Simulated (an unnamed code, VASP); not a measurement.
# GaS: VASP beside the unnamed code

One calculation is typed for both programs; each brings its own data sets. How far apart do they land? The structure shown is the start of the unnamed-code relaxation below; VASP solves that cell, so the two are compared at the walk's first step.

Program: the unnamed code. Level of theory: plane waves, with VASP 6.6.1 beside it; PBEsol. Results are calculated unless marked as measured.

## Step 1: Starting point

The structure is trigonal, space group R-3m (No. 166). The conventional cell has a = 3.455 Å, b = 3.455 Å, c = 23.034 Å, α = 90.00°, β = 90.00°, γ = 120.00°. Nearest to Ga lie 3 S at 2.25 Å and 1 Ga at 2.35 Å. S has 3 Ga at 2.25 Å nearest. Farther neighbours and most contacts between anions are not listed.

## Step 2: unnamed code: relaxation, PBEsol

The unnamed code runs on its default PAW (the set named soft_2) files.

The two programs are compared at the cell with which this relaxation starts, whose forces are those of its first step.

File input.yaml:

```yaml
crystal:
  lattice:
    - [1.7276075214, 0.9974346675, 7.677880487]
    - [-1.7276075214, 0.9974346675, 7.677880487]
    - [0.0, -1.994869335, 7.677880487]
  atoms:
    - { symbol: Ga, position: [0.9490128906, 0.9490128906, 0.9490128906] }
    - { symbol: Ga, position: [0.0509871094, 0.0509871094, 0.0509871094] }
    - { symbol: S, position: [0.2369965476, 0.2369965476, 0.2369965476] }
    - { symbol: S, position: [0.7630034524, 0.7630034524, 0.7630034524] }
kpoints:
  mp_grid: { grid: [9, 9, 9] }
hamiltonian:
  xc: pbesol
scf:
  occupations: { method: gaussian, width: 0.02 }
output:
  forces: true
  stress: true
  eigenvalues: true
relax:
  adjacent_minimum: "off"
  f_tol: 0.001
  max_steps: 60
  cell: { stress_tol: 0.02, fix: [volume] }
```

On the command line:

```console
$ dft run input.yaml --threads 4 --pin off --max-ram 8192MiB --backend cpu --events-out ev --progress --plain --runs-dir out
```

Numbers of over 12 decimals in the logs are rounded to 6 here.

The program printed:

```text
basis.fft_grid_basis auto: the FFT boxes are laid along the combinations [[1, 0, -1], [0, 1, -1], [0, 0, 1]] of the cell's own vectors, 3.455, 3.455 and 7.933 Å long. The dense box has 24×24×54 points. Along the cell's own vectors, as sized, it would have 54×54×54, 5.06 times as many. Of the 12 symmetry operations that the crystal satisfies within crystal.symmetry.tolerance (time reversal apart; of a slab, those that [...]
Engine: dft, aarch64-unknown-linux-gnu
Pseudopotentials: kind: paw
Pseudopotential: Ga, paw, valence charge 13, recommended cutoff 420 eV (normal), Ga.paw
Pseudopotential: S, paw, valence charge 6, recommended cutoff 420 eV (normal), S.paw
Functional definition: PBEsol
  exchange = pbesol_x
  correlation = pbesol_c
Crystal: 4 atoms, lattice volume = 79.382 Å³
Basis set: ecut = 420 eV, 1561 PW (Γ), FFT grids on a1−a3, a2−a3, a3, exchange–correlation on 48×48×108 points (8 copies of the dense FFT grid, shifted against one another)
Bands: 23, of which v1, the nominal top of the filled ones, is band 19 counted from 1 (18 counted from 0)
Symmetry: 12 space group operations
Space group: R-3m (ITA 166), of the structure as read, at distance tolerance 4.3e-5 Å
k-points: 85 of 729
Non-local potential: Ga, projectors of the file, l = 0: 2, l = 1: 2, l = 2: 3, l = 3: 1
Non-local potential: S, projectors of the file, l = 0: 2, l = 1: 2, l = 2: 2
PAW form: soft (Blöchl's): semilocal exchange-correlation on the pseudo side does not see the compensation charge
PAW frozen core: Ga, regenerated for the run's functional, and the local potential with it (the file was generated under x = pbe(κ = 0.804, μ = 0.219515), c = pbe(β = 0.066725))
PAW frozen core: S, regenerated for the run's functional, and the local potential with it (the file was generated under x = pbe(κ = 0.804, μ = 0.219515), c = pbe(β = 0.066725))
PAW one-centre angular grid: Ga, 590 points (default); XC on 64 Gauss nodes
PAW one-centre angular grid: S, 110 points (default); XC on 64 Gauss nodes
Initial density: superposition of atomic densities (neutral atoms: chi_scale 0, normalization atom), corrected by the library's trained network
Initial wavefunctions: pseudopotential atomic-orbital guess
Functional: x = pbesol(κ = 0.804, μ = 0.123457), c = pbesol(β = 0.046)
SCF iter   1: F=—  HF=-9258.587733 eV  |F-HF|=—  |Δ(HF+E_count)|=         —  Δρ=5.70e-3  dr2=5.32e-2  ethr=1.77e-3  ⟨swp⟩=6.0  Hψ=9182  notcnv=0
preconditioner: auto → Resta (q_TF=auto, 2.413 Å⁻¹)  ε∞=4.1  [insulator: Δε(μ)=1.625 eV  Ē_g=14.478 eV  σ=0.020 eV  W_gap=1.00  n_scr=22 (ndim 8)  ℏωp=25.7 eV  f_vac=0.041  D(μ)=0.00/eV (n_scr^D=0)  ε∞_Penn≈4.1]
SCF iter   2: F=—  HF=-9258.575461 eV  |F-HF|=—  |Δ(HF+E_count)|=   1.23e-2  Δρ=1.86e-3  dr2=3.64e-3  ethr=1.40e-4  ⟨swp⟩=2.4  Hψ=3161  notcnv=0
SCF iter   3: F=—  HF=-9258.574879 eV  |F-HF|=—  |Δ(HF+E_count)|=   5.81e-4  Δρ=6.66e-4  dr2=3.92e-4  ethr=9.57e-6  ⟨swp⟩=2.1  Hψ=2651  notcnv=0
SCF iter   4: F=—  HF=-9258.574892 eV  |F-HF|=—  |Δ(HF+E_count)|=   1.25e-5  Δρ=1.21e-4  dr2=8.58e-6  ethr=1.03e-6  ⟨swp⟩=2.0  Hψ=2616  notcnv=0
SCF iter   5: F=—  HF=-9258.574891 eV  |F-HF|=—  |Δ(HF+E_count)|=   9.23e-7  Δρ=6.37e-5  dr2=3.19e-6  ethr=2.26e-8  ⟨swp⟩=2.0  Hψ=3570  notcnv=0
SCF iter   6: F=—  HF=-9258.574889 eV  |F-HF|=—  |Δ(HF+E_count)|=   2.04e-6  Δρ=1.78e-5  dr2=2.98e-7  ethr=8.40e-9  ⟨swp⟩=2.0  Hψ=3570  notcnv=0
SCF iter   7: F=-9258.574889 eV  HF=-9258.574889 eV  |F-HF|=3.32e-8  |Δ(HF+E_count)|=   1.03e-7  Δρ=5.05e-6  dr2=2.15e-8  ethr=2.63e-10  ⟨swp⟩=5.8  Hψ=8640  notcnv=0
SCF 1 converged in 7 iterations: F = -9258.574889 eV  dr2 = 2.15e-8
  greatest PAW one-centre occupation: 0.994 electrons in one spin orbital (limit 2), on the Ga atom at site 1 (counted from 0), in its partial waves of l = 2
relax step   1: F+E_penalty+E_count = -9258.57488913 eV  Δ(F+E_penalty+E_count) = +0.000e0 eV  max|allowed force component| = 1.025e0 eV/Å  Δτ_max = 0.0000 Å  P = +9.133 GPa  Ω = 79.382 Å³  fix = [volume]  reactions: volume +9.133 GPa  (7 SCF iters, dr2 threshold 1.00e-7 eV, accepted)
[...]
relax step   3: F+E_penalty+E_count = -9258.73411765 eV  Δ(F+E_penalty+E_count) = -6.650e-3 eV  max|allowed force component| = 5.531e-2 eV/Å  Δτ_max = 0.0306 Å  P = +3.345 GPa  Ω = 79.382 Å³  energy of the carried Pulay correction = +1.060e-16 eV  fix = [volume]  reactions: volume +3.345 GPa  (6 SCF iters, dr2 threshold 4.00e-7 eV, accepted)
[...]
relax step   4: F+E_penalty+E_count = -9258.73423720 eV  Δ(F+E_penalty+E_count) = -1.195e-4 eV  max|allowed force component| = 1.209e-2 eV/Å  Δτ_max = 0.0022 Å  P = +3.314 GPa  Ω = 79.382 Å³  energy of the carried Pulay correction = +1.007e-16 eV  fix = [volume]  reactions: volume +3.314 GPa  (4 SCF iters, dr2 threshold 1.91e-7 eV, accepted)
[...]
relax step   5: F+E_penalty+E_count = -9258.73425005 eV  Δ(F+E_penalty+E_count) = -1.285e-5 eV  max|allowed force component| = 8.620e-4 eV/Å  Δτ_max = 0.0005 Å  P = +3.318 GPa  Ω = 79.382 Å³  energy of the carried Pulay correction = +1.060e-16 eV  fix = [volume]  reactions: volume +3.318 GPa  (4 SCF iters, dr2 threshold 9.14e-9 eV, accepted)
[...]
relax step   6: F+E_penalty+E_count = -9258.73429352 eV  Δ(F+E_penalty+E_count) = -4.347e-5 eV  max|allowed force component| = 9.206e-4 eV/Å  Δτ_max = 0.0000 Å  P = +3.317 GPa  Ω = 79.382 Å³  fix = [volume]  reactions: volume +3.317 GPa  stress off target by 1.10e-2 GPa on what of the cell is left free  SCF on the basis re-selected at this cell (its energy is not comparable with the rows above)  (8 SCF iters)
basis re-selected at this cell: Δ(F+E_penalty+E_count) = -4.347e-5 eV, ΔP = -0.001 GPa vs the last step (what re-selecting the basis moved, of the pressure what is left beyond the Pulay correction that the steps carried, after the strain that the cell walked since its last selection, with what the two solves' SCF thresholds leave and, on support functions, any second-order correction that the steps lacked; it is no m [...]
SCF converged after 8 iterations
Free energy (F): -9258.734294 eV
Harris-Foulkes:  -9258.734294 eV  (|F-HF|=0.00e0)
Internal energy: -9258.734294 eV  (E = F + TS)
E sigma→0 (E₀):  -9258.734294 eV
Fermi energy:    8.071381 eV
--- Per-component energies (eV) ---
  E_band       = -126.604573
  E_kinetic    = 446.705298
  E_local      = -4751.607758  (includes V_loc(G=0)·N_el)
  E_nonlocal   = 910.039153
  E_hartree    = 2196.417376
  E_xc         = -330.083401
  E_vxc        = -291.997800  (∫ρ·V_xc dr)
  E_paw        = -5067.488117  (= ΣΔE_a)
  E_vpaw       = -832.577986  (= ΣTr[D̂ρ^β])
  E_aug_tail   = -0.000248  (compensation charges beyond the density's cutoff)
  E_ewald      = -2664.566450
  E_core_change = 1.849854  (= ΣΔE_core)
  E_smearing   = -0.000000  (= −TS)
  E_closure    = -0.000000  (closes the sum)
  Σ components = -9258.734294   (vs F -9258.734294, Δ=0.00e0)
--- Forces (eV/Å), atoms counted from 1 ---
  atom   1  Ga    -0.00000000     0.00000000     0.00065518
  atom   2  Ga     0.00000000     0.00000000    -0.00065518
  atom   3  S      0.00000000     0.00000000     0.00092057
  atom   4  S     -0.00000000    -0.00000000    -0.00092057
  max |Σ_I F_I| component: 3.47e-18 eV/Å
--- Stress (GPa, compression-positive) ---
        3.322861       0.000000       0.000000
        0.000000       3.322861      -0.000000
        0.000000      -0.000000       3.306422
  P = ⅓ Tr σ = 3.3174 GPa (33.174 kbar)
--- Band table (eV; the first three rows and the last of 85) ---
  k-point 0: bands = [... 15 lower, 5.7151, 5.7151, 5.8516, 5.8516, 9.8474, 10.6047, 11.8888, 11.8888]
  k-point 1: bands = [... 15 lower, 5.1957, 5.5098, 5.6524, 5.9736, 10.3101, 11.1246, 11.4334, 12.1577]
  k-point 2: bands = [... 15 lower, 4.8118, 5.0674, 5.2036, 6.1772, 9.9780, 10.6060, 11.1778, 12.6225]
  k-point 84: bands = [... 15 lower, 4.9980, 5.4172, 5.7529, 7.3708, 9.8383, 10.8108, 11.6821, 12.2897]
--- Relaxed structure (5 steps of the walk, 5 accepted, 1 SCFs on fresh bases) ---
  F+E_penalty+E_count = -9258.73429352 eV   max|allowed force component| = 9.206e-4 eV/Å   (the final SCF, on the basis selected at the relaxed cell)
  cell:  # Å, volume = 79.3820 Å³
    - [1.761474, 1.016988, 7.385482]
    - [-1.761474, 1.016988, 7.385482]
    - [0, -2.033975, 7.385482]
  atoms:
    - { symbol: Ga, position: [0.945741, 0.945741, 0.945741] }
    - { symbol: Ga, position: [0.054259, 0.054259, 0.054259] }
    - { symbol: S, position: [0.229757, 0.229757, 0.229757] }
    - { symbol: S, position: [0.770243, 0.770243, 0.770243] }
```

The job ended after 27 s (4 threads of Arm Neoverse N1, shared host; peak memory 0.47 GiB).

## Step 3: VASP: single point, PBEsol, start cell, pair 1

The same cell, functional, mesh and smearing now go to VASP, with its own data sets.

Lines of VASP's logs that name or quote its potential files are left out.

File INCAR:

```
SYSTEM = GaS
PREC = Accurate
ENCUT = 400
EDIFF = 1E-06
NELM = 120
ISMEAR = 0
SIGMA = 0.02
LREAL = .FALSE.
ALGO = Normal
GGA = PS
NBANDS = 25
LORBIT = 11
LWAVE = .FALSE.
LCHARG = .FALSE.
ISIF = 2
LASPH = .TRUE.
GGA_COMPAT = .FALSE.
EFERMI = MIDGAP
KPAR = 2
```

File POSCAR:

```
GaS
1.0
    1.7276080000      0.9974350000      7.6778800000
   -1.7276080000      0.9974350000      7.6778800000
    0.0000000000     -1.9948690000      7.6778800000
Ga S
2 2
Direct
    0.9490128068      0.9490128068      0.9490132825
    0.0509871129      0.0509871129      0.0509871385
    0.2369965445      0.2369965445      0.2369966633
    0.7630033752      0.7630033752      0.7630037577
```

File KPOINTS:

```
Automatic mesh
0
Gamma
9 9 9
0 0 0
```

Potentials, in the order of the species: Ga_d and S (PBE family, release 64).

On the command line:

```console
$ mpirun -np 2 vasp_std
```

The program printed:

```text
[banner, memory and clock lines left out]
running    2 mpi-ranks, on    1 nodes
 distrk:  each k-point on    1 cores,    2 groups
 distr:  one band on    1 cores,    1 groups

 POSCAR found type information on POSCAR GaS
 POSCAR found :  2 types and       4 ions
|                                                                             |
|               ----> ADVICE to this user running VASP <----                  |
|                                                                             |
|     You enforced a specific xc type in the INCAR file but a different       |
|     [... a line on the potential file left out ...]
|     I HOPE YOU KNOW WHAT YOU ARE DOING!                                     |
|                                                                             |

 LDA part: xc-table for (Slater+PW92), standard interpolation
 POSCAR, INCAR and KPOINTS ok, starting setup
 FFT: planning ... GRIDC
 FFT: planning ... GRID_SOFT
 FFT: planning ... GRID
 WAVECAR not read
 entering main loop
       N       E                     dE             d eps       ncg     rms          rms(c)
DAV:   1     0.258085058518E+03    0.25809E+03   -0.16131E+04  4338   0.197E+03
DAV:   2     0.128215439075E+02   -0.24526E+03   -0.23812E+03  4754   0.422E+02
DAV:   3    -0.172874497857E+02   -0.30109E+02   -0.29777E+02  5230   0.126E+02
DAV:   4    -0.183431726351E+02   -0.10557E+01   -0.10535E+01  5534   0.252E+01
DAV:   5    -0.183684194154E+02   -0.25247E-01   -0.25231E-01  5641   0.348E+00    0.108E+01
DAV:   6    -0.179172988824E+02    0.45112E+00   -0.77849E-01  6268   0.173E+01    0.677E+00
DAV:   7    -0.178455049651E+02    0.71794E-01   -0.54195E-01  5565   0.571E+00    0.941E-01
DAV:   8    -0.178434679486E+02    0.20370E-02   -0.96200E-02  5354   0.391E+00    0.129E+00
DAV:   9    -0.178439513515E+02   -0.48340E-03   -0.68615E-03  5620   0.721E-01    0.293E-01
DAV:  10    -0.178435518387E+02    0.39951E-03   -0.11980E-03  6332   0.393E-01    0.281E-01
DAV:  11    -0.178436365801E+02   -0.84741E-04   -0.80693E-04  4980   0.168E-01    0.273E-02
DAV:  12    -0.178436279010E+02    0.86791E-05   -0.65660E-05  5420   0.714E-02    0.175E-02
DAV:  13    -0.178436338234E+02   -0.59224E-05   -0.18185E-05  5380   0.420E-02    0.162E-02
DAV:  14    -0.178436330065E+02    0.81685E-06   -0.42788E-06  5068   0.256E-02
   1 F= -.17843633E+02 E0= -.17843633E+02  d E =0.000000E+00
```

From OUTCAR (step 3):

```text
ion  position               nearest neighbor table
   1  0.949  0.949  0.949-   3 2.25   3 2.25   3 2.25   2 2.35
   2  0.051  0.051  0.051-   4 2.25   4 2.25   4 2.25   1 2.35
   3  0.237  0.237  0.237-   1 2.25   1 2.25   1 2.25
   4  0.763  0.763  0.763-   2 2.25   2 2.25   2 2.25

  LATTYP: Found a trigonal (rhomboedric) cell.
 ALAT       =     7.9328019813
 COS(alpha) =     0.9051434814

 Subroutine GETGRP returns: Found 12 space group operations
 (whereof 12 operations were pure point group operations)

The static configuration has the point symmetry D_3d.

 Found     85 irreducible k-points:

   k-points           NKPTS =     85   k-points in BZ     NKDIM =     85   number of bands    NBANDS=     25

   dimension x,y,z NGX =    54 NGY =   54 NGZ =   54
   dimension x,y,z NGXF=   108 NGYF=  108 NGZF=  108

   ENCUT  =  400.0 eV  29.40 Ry    5.42 a.u.  12.94 12.94 12.94*2*pi/ulx,y,z

   NELECT =      38.0000    total number of electrons

 k-points in reciprocal lattice and weights: Automatic mesh
   0.00000000  0.00000000  0.00000000       0.001
   0.11111111  0.00000000 -0.00000000       0.008
   0.22222222  0.00000000  0.00000000       0.008
   0.33333333  0.00000000  0.00000000       0.008
   0.44444444  0.00000000  0.00000000       0.008
   0.11111111  0.11111111 -0.00000000       0.008
   0.22222222  0.11111111 -0.00000000       0.016
   0.33333333  0.11111111 -0.00000000       0.016
   0.44444444  0.11111111  0.00000000       0.016
[...]
0.44444444  0.44444444  0.44444444       0.003
  -0.44444444  0.44444444  0.44444444       0.008

 average (electrostatic) potential at core
       1 -65.4097       2 -65.4096       3 -87.0510       4 -87.0510

 E-fermi :   5.4287

 k-point     1 :       0.0000    0.0000    0.0000
  band No.  band energies     occupation
    ...
     15       3.1163      2.00000
     16       3.1163      2.00000
     17       3.1285      2.00000
     18       3.1285      2.00000
     19       3.1568      2.00000
     20       7.4002      0.00000
     21       8.1556      0.00000
     22       9.4218      0.00000
     23       9.4218      0.00000
     24      10.7068      0.00000
    ...

 k-point     2 :       0.1111    0.0000   -0.0000
  band No.  band energies     occupation
    ...
     15       2.0938      2.00000
     16       2.3282      2.00000
     17       2.8699      2.00000
     18       2.9258      2.00000
     19       3.4293      2.00000
     20       7.9693      0.00000
     21       8.6790      0.00000
     22       8.9997      0.00000
     23       9.7278      0.00000
     24      10.3775      0.00000
    ...

 k-point     3 :       0.2222    0.0000    0.0000
  band No.  band energies     occupation
    ...
     15       0.5536      2.00000
     16       1.6888      2.00000
     17       2.3565      2.00000
     18       2.4598      2.00000
     19       3.6190      2.00000
     20       7.4306      0.00000
     21       8.3804      0.00000
     22       8.7060      0.00000
     23      10.2306      0.00000
     24      11.0964      0.00000
    ...

  Total        4.5804906      4.5804880      3.9065245      0.0000000      0.0000002      0.0000000
  in kB       92.4486007     92.4485494     78.8458602      0.0000000      0.0000034      0.0000000
  external PRESSURE =      87.9143368 kB  Pullay stress =       0.0000000 kB

  energy-cutoff  :      400.00
  volume of cell :       79.38
      direct lattice vectors                 reciprocal lattice vectors
     1.727608000  0.997435000  7.677880000     0.289417507  0.167095322  0.043414755
    -1.727608000  0.997435000  7.677880000    -0.289417507  0.167095322  0.043414755
     0.000000000 -1.994869000  7.677880000     0.000000000 -0.334190644  0.043414777

 POSITION                                       TOTAL-FORCE (eV/Angst)
 -----------------------------------------------------------------------------------
      0.00000      0.00000     21.85922         0.000000      0.000000      0.319742
      0.00000     -0.00000      1.17442         0.000000     -0.000000     -0.319742
      0.00000      0.00000      5.45889         0.000000     -0.000000     -1.014758
      0.00000     -0.00000     17.57475         0.000000      0.000000      1.014758
 -----------------------------------------------------------------------------------
    total drift:                               -0.000000      0.000755     -0.001759

  FREE ENERGIE OF THE ION-ELECTRON SYSTEM (eV)
  ---------------------------------------------------
  free  energy   TOTEN  =       -17.8436330065 eV

  energy  without entropy=      -17.8436330065  energy(sigma->0) =      -17.84363301

 total charge
# of ion       s       p       d       tot
------------------------------------------
    1        0.888   0.897  10.047  11.833
    2        0.888   0.897  10.047  11.833
    3        1.339   2.414   0.000   3.753
    4        1.339   2.414   0.000   3.753
--------------------------------------------------
tot          4.454   6.623  20.095  31.172

[... 3 further parts left out ...]
```

The run ends at a pressure of 8.79 GPa, with forces up to 1.0 eV/Å.

## Step 4: Side by side

Known differences besides the potentials themselves: the cutoff is 420 eV in the unnamed code and 400 eV in VASP; the unnamed code makes its cores anew for this functional, VASP keeps those of its PBE data sets. Total energies have different zeros and are not compared.

Forces (eV/Å; atoms numbered as in POSCAR):

```
atom       unnamed x, y, z          VASP x, y, z
 Ga1   0.000, 0.000, 0.323   0.000, 0.000, 0.320
 Ga2  0.000, 0.000, -0.323  0.000, 0.000, -0.320
  S3  0.000, 0.000, -1.025  0.000, 0.000, -1.015
  S4   0.000, 0.000, 1.025   0.000, 0.000, 1.015
```

The forces differ by 4.4 meV/Å r.m.s., which is 1.0 % of the r.m.s. force of 0.434 eV/Å (both taken over all components).

## Step 5: unnamed code: relaxation, PBEsol

The two programs are compared at the cell with which this relaxation starts, whose forces are those of its first step. The cell compared in this pair holds 82.91 Å³, against 79.38 Å³ for the pair before.

The structure compared here is the start of the unnamed-code relaxation; VASP solves that cell, so the two are compared at the walk's first step.

Changes to input.yaml since step 2:

```diff
@@ -2,5 +2,5 @@
   lattice:
-    - [1.7276075214, 0.9974346675, 7.677880487]
-    - [-1.7276075214, 0.9974346675, 7.677880487]
-    - [0.0, -1.994869335, 7.677880487]
+    - [1.7528316274, 1.0119978119, 7.7899821472]
+    - [-1.7528316274, 1.0119978119, 7.7899821472]
+    - [0.0, -2.0239956238, 7.7899821472]
   atoms:
```

On the command line:

```console
$ dft run input.yaml --threads 4 --pin off --max-ram 8192MiB --backend cpu --events-out ev --progress --plain --runs-dir out
```

The program printed:

```text
[...]
Crystal: 4 atoms, lattice volume = 82.910 Å³
Basis set: ecut = 420 eV, 1605 PW (Γ), FFT grids on a1−a3, a2−a3, a3, exchange–correlation on 48×48×108 points (8 copies of the dense FFT grid, shifted against one another)
Bands: 23, of which v1, the nominal top of the filled ones, is band 19 counted from 1 (18 counted from 0)
Symmetry: 12 space group operations
[...]
--- Relaxed structure (5 steps of the walk, 5 accepted, 1 SCFs on fresh bases) ---
[...]
cell:  # Å, volume = 82.9101 Å³
    - [1.777048, 1.025979, 7.579119]
    - [-1.777048, 1.025979, 7.579119]
    - [0, -2.051958, 7.579119]
  atoms:
    - { symbol: Ga, position: [0.946776, 0.946776, 0.946776] }
    - { symbol: Ga, position: [0.053224, 0.053224, 0.053224] }
    - { symbol: S, position: [0.232325, 0.232325, 0.232325] }
    - { symbol: S, position: [0.767675, 0.767675, 0.767675] }
[key lines of the parts left out:]
SCF converged after 7 iterations
Free energy (F): -9258.784662 eV
Fermi energy:    7.517233 eV
P = ⅓ Tr σ = 1.3993 GPa (13.993 kbar)
```

Elapsed: 27 s, on 4 threads of Arm Neoverse N1, shared host; peak memory 0.48 GiB.

(Continued in part 2 of 2.)

[Lines on the potential files, build, host, timing and source positions are cut from VASP's logs without a mark.]

[Logs are printed without paths, hosts, clocks, repeated set-up lines and the standing remarks that a program may print on its own settings, such as how far it seeks lower states.]

[Hosts, paths, dates, database ids (printed as entryN), source tags and the programs' standing remarks are cut or masked in the printed files.]

[VASP runs that did not converge can be left out without a line of their own.]
